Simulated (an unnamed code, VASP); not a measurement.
# Cross-check of ZnSe (Stilleite) between VASP and the unnamed code, part 2 of 2

Aim: how closely do two programs agree when they are given the same cell, functional and k mesh? Of the first pair: The structure shown is the end of the unnamed-code relaxation below.

VASP 6.6.1 and the unnamed code.

So far. Step 3 (VASP: single point, PBE, cell relaxed in part, pair 1): The run ends at a pressure of -2.56 GPa, with forces up to 0.0064 eV/Å.

### 6. VASP: single point, PBE, start cell, pair 2

Level of this step: PBE; plane waves and PAW (Zn, Se) (VASP).

The same cell, functional, mesh and smearing now go to VASP, with its own data sets.

Input file INCAR:

```
SYSTEM = ZnSe
PREC = Accurate
ENCUT = 400
EDIFF = 1E-06
NELM = 120
ISMEAR = 0
SIGMA = 0.02
LREAL = .FALSE.
ALGO = Normal
GGA = PE
NBANDS = 15
LORBIT = 11
LWAVE = .FALSE.
LCHARG = .FALSE.
ISIF = 2
LASPH = .TRUE.
GGA_COMPAT = .FALSE.
EFERMI = MIDGAP
KPAR = 2
```

Input file POSCAR:

```
ZnSe
1.0
    0.1124820000      2.8641440000      2.8641440000
    2.8641440000      0.1124820000      2.8641440000
    2.8641440000      2.8641440000      0.1124820000
Zn Se
1 1
Direct
    0.9971733179      0.9971733179      0.9971733179
    0.7528267677      0.7528267677      0.7528267677
```

Input file KPOINTS:

```
Automatic mesh
0
Gamma
12 12 12
0 0 0
```

Potentials, in the order of the species: Zn and Se (PBE family, release 64).

The run is started by

```
> mpirun -np 2 vasp_std
```

Numbers of over 12 decimals in the logs are rounded to 6 here.

Log:

```text
[... set-up lines as in an earlier step ...]
 entering main loop
       N       E                     dE             d eps       ncg     rms          rms(c)
DAV:   1     0.783484969244E+02    0.78348E+02   -0.76355E+03  5670   0.115E+03
DAV:   2    -0.168183337898E+01   -0.80030E+02   -0.75901E+02  6447   0.231E+02
DAV:   3    -0.622590030428E+01   -0.45441E+01   -0.45292E+01  6888   0.577E+01
DAV:   4    -0.625915978525E+01   -0.33259E-01   -0.33257E-01  6895   0.537E+00
[...]
DAV:  11    -0.596600392591E+01    0.22073E-05   -0.36292E-05  6356   0.490E-02    0.498E-03
DAV:  12    -0.596600507300E+01   -0.11471E-05   -0.45769E-06  7126   0.133E-02    0.305E-03
DAV:  13    -0.596600510741E+01   -0.34408E-07   -0.48666E-07  5068   0.607E-03
   1 F= -.59660051E+01 E0= -.59660051E+01  d E =0.000000E+00
```

OUTCAR, selected parts (step 6):

```text
  Total        1.1480408      1.1480408      1.1480408     -0.4965804     -0.4965804     -0.4965804
  in kB       41.5917902     41.5917902     41.5917902    -17.9903597    -17.9903597    -17.9903597
  external PRESSURE =      41.5917902 kB  Pullay stress =       0.0000000 kB

 POSITION                                       TOTAL-FORCE (eV/Angst)
 -----------------------------------------------------------------------------------
      5.82426      5.82426      5.82426        -0.053748     -0.053748     -0.053748
      4.39709      4.39709      4.39709         0.053748      0.053748      0.053748
 -----------------------------------------------------------------------------------
    total drift:                               -0.000650     -0.000650     -0.000652

  FREE ENERGIE OF THE ION-ELECTRON SYSTEM (eV)
  ---------------------------------------------------
  free  energy   TOTEN  =        -5.9660051074 eV

  energy  without entropy=       -5.9660051074  energy(sigma->0) =       -5.96600511

[... 1 part as in an earlier step ...]

[... 2 further parts left out ...]
[key lines of the parts left out:]
E-fermi :   2.5996
```

The run ends at a pressure of 4.16 GPa, with forces up to 0.093 eV/Å.

### 7. Side by side

What differs besides the data sets and the points named for the pairs above, as far as they apply: the data sets hold 28 valence electrons in the unnamed code (on its PAW soft_1 files) and 18 in VASP; the cutoff is 420 eV in the unnamed code and 400 eV in VASP. Total energies have different zeros and are not compared.

Forces (eV/Å; atoms numbered as in POSCAR):

| atom | unnamed code x, y, z | VASP x, y, z |
| --- | --- | --- |
| Zn1 | -0.051, -0.051, -0.051 | -0.054, -0.054, -0.054 |
| Se2 | 0.051, 0.051, 0.051 | 0.054, 0.054, 0.054 |

The forces differ by 2.6 meV/Å r.m.s., which is 4.9 % of the r.m.s. force of 0.054 eV/Å (both taken over all components).

### 8. The unnamed code: relaxation, PBE

This run makes the geometry at which the two programs are then compared. The cell compared in this pair holds 44.51 Å³, against 44.22 Å³ for the pair before.

The structure compared here is the end of the unnamed-code relaxation.

This is the run of step 5 again, met here at its other cell.

### 9. VASP: single point, PBE, cell relaxed in part, pair 3

The same cell, functional, mesh and smearing now go to VASP, with its own data sets.

INCAR: that of step 6 with these lines changed.

```diff
@@ -2,3 +2,3 @@
 PREC = Accurate
-ENCUT = 400
+ENCUT = 500
 EDIFF = 1E-06
```

Input file POSCAR:

```
ZnSe
1.0
    0.1250394216      2.8767013590      2.8767013590
    2.8767013590      0.1250394216      2.8767013590
    2.8767013590      2.8767013590      0.1250394216
Zn Se
1 1
Direct
    0.9961318557      0.9961318557      0.9961318557
    0.7538681443      0.7538681443      0.7538681443
```

KPOINTS is that of step 6.

The run is started by

```
> mpirun -np 2 vasp_std
```

Log:

```text
[... set-up lines as in an earlier step ...]
 entering main loop
       N       E                     dE             d eps       ncg     rms          rms(c)
DAV:   1     0.864449651996E+02    0.86445E+02   -0.86618E+03  5678   0.135E+03
DAV:   2    -0.824611894219E+00   -0.87270E+02   -0.82493E+02  6307   0.258E+02
DAV:   3    -0.621995387256E+01   -0.53953E+01   -0.53730E+01  7021   0.635E+01
DAV:   4    -0.626397052435E+01   -0.44017E-01   -0.44012E-01  6685   0.617E+00
[...]
DAV:  11    -0.596912268197E+01    0.89569E-06   -0.34718E-05  6461   0.484E-02    0.484E-03
DAV:  12    -0.596912381751E+01   -0.11355E-05   -0.44786E-06  7042   0.133E-02    0.317E-03
DAV:  13    -0.596912384397E+01   -0.26466E-07   -0.53297E-07  5096   0.632E-03
   1 F= -.59691238E+01 E0= -.59691238E+01  d E =0.000000E+00
```

OUTCAR, selected parts (step 9):

```text
  Total        1.0660831      1.0660831      1.0660831     -0.4980793     -0.4980793     -0.4980793
  in kB       38.3750756     38.3750756     38.3750756    -17.9290248    -17.9290248    -17.9290248
  external PRESSURE =      38.3750756 kB  Pullay stress =       0.0000000 kB

 POSITION                                       TOTAL-FORCE (eV/Angst)
 -----------------------------------------------------------------------------------
      5.85570      5.85570      5.85570        -0.001945     -0.001945     -0.001945
      4.43157      4.43157      4.43157         0.001945      0.001945      0.001945
 -----------------------------------------------------------------------------------
    total drift:                               -0.000128     -0.000128     -0.000127

  FREE ENERGIE OF THE ION-ELECTRON SYSTEM (eV)
  ---------------------------------------------------
  free  energy   TOTEN  =        -5.9691238440 eV

  energy  without entropy=       -5.9691238440  energy(sigma->0) =       -5.96912384

[... 1 part as in an earlier step ...]

[... 2 further parts left out ...]
[key lines of the parts left out:]
E-fermi :   2.5314
```

The run ends at a pressure of 3.84 GPa, with forces up to 0.0034 eV/Å.

### 10. Comparison

What differs besides the data sets and the points named for the pairs above, as far as they apply: the data sets hold 28 valence electrons in the unnamed code (on its PAW soft_1 files) and 18 in VASP. Total energies have different zeros and are not compared.

Compared:

| quantity | unnamed code | VASP | difference |
| --- | --- | --- | --- |
| pressure (GPa) | 3.59 | 3.84 | -0.25 |
| gap on the k mesh (eV) | 1.141 | 1.146 | -0.005 |

A gap on the mesh is an upper bound, since the band edges may lie between its points.

### 11. Summary of results

```yaml
difference_in_gap_on_the_k_mesh_single_point_pbe_cell_relaxed_in_part_pair_1: -0.0010 eV
r_m_s_force_difference_single_point_pbe_start_cell_pair_2: 2.6 meV/Å
difference_in_gap_on_the_k_mesh_single_point_pbe_cell_relaxed_in_part_pair_3: -0.0051 eV
```

The r.m.s. force difference is 2.6 meV/Å (single point, PBE, start cell, pair 2), within the 12 meV/Å picked in this series as the mark of a large difference. The data sets hold unlike numbers of valence electrons (28 in the unnamed code and 18 in VASP), so part of the differences may come from the potentials. 13 further pairs of this series are not shown here. How closely two codes agree says nothing of how well the functional describes the real material.

[Lines on the potential files, build, host, timing and source positions are cut from VASP's logs without a mark.]

[Logs are printed without paths, hosts, clocks, repeated set-up lines and the standing remarks that a program may print on its own settings, such as how far it seeks lower states.]

[Hosts, paths, dates, database ids (printed as entryN), source tags and the programs' standing remarks are cut or masked in the printed files.]

[VASP runs that did not converge can be left out without a line of their own.]
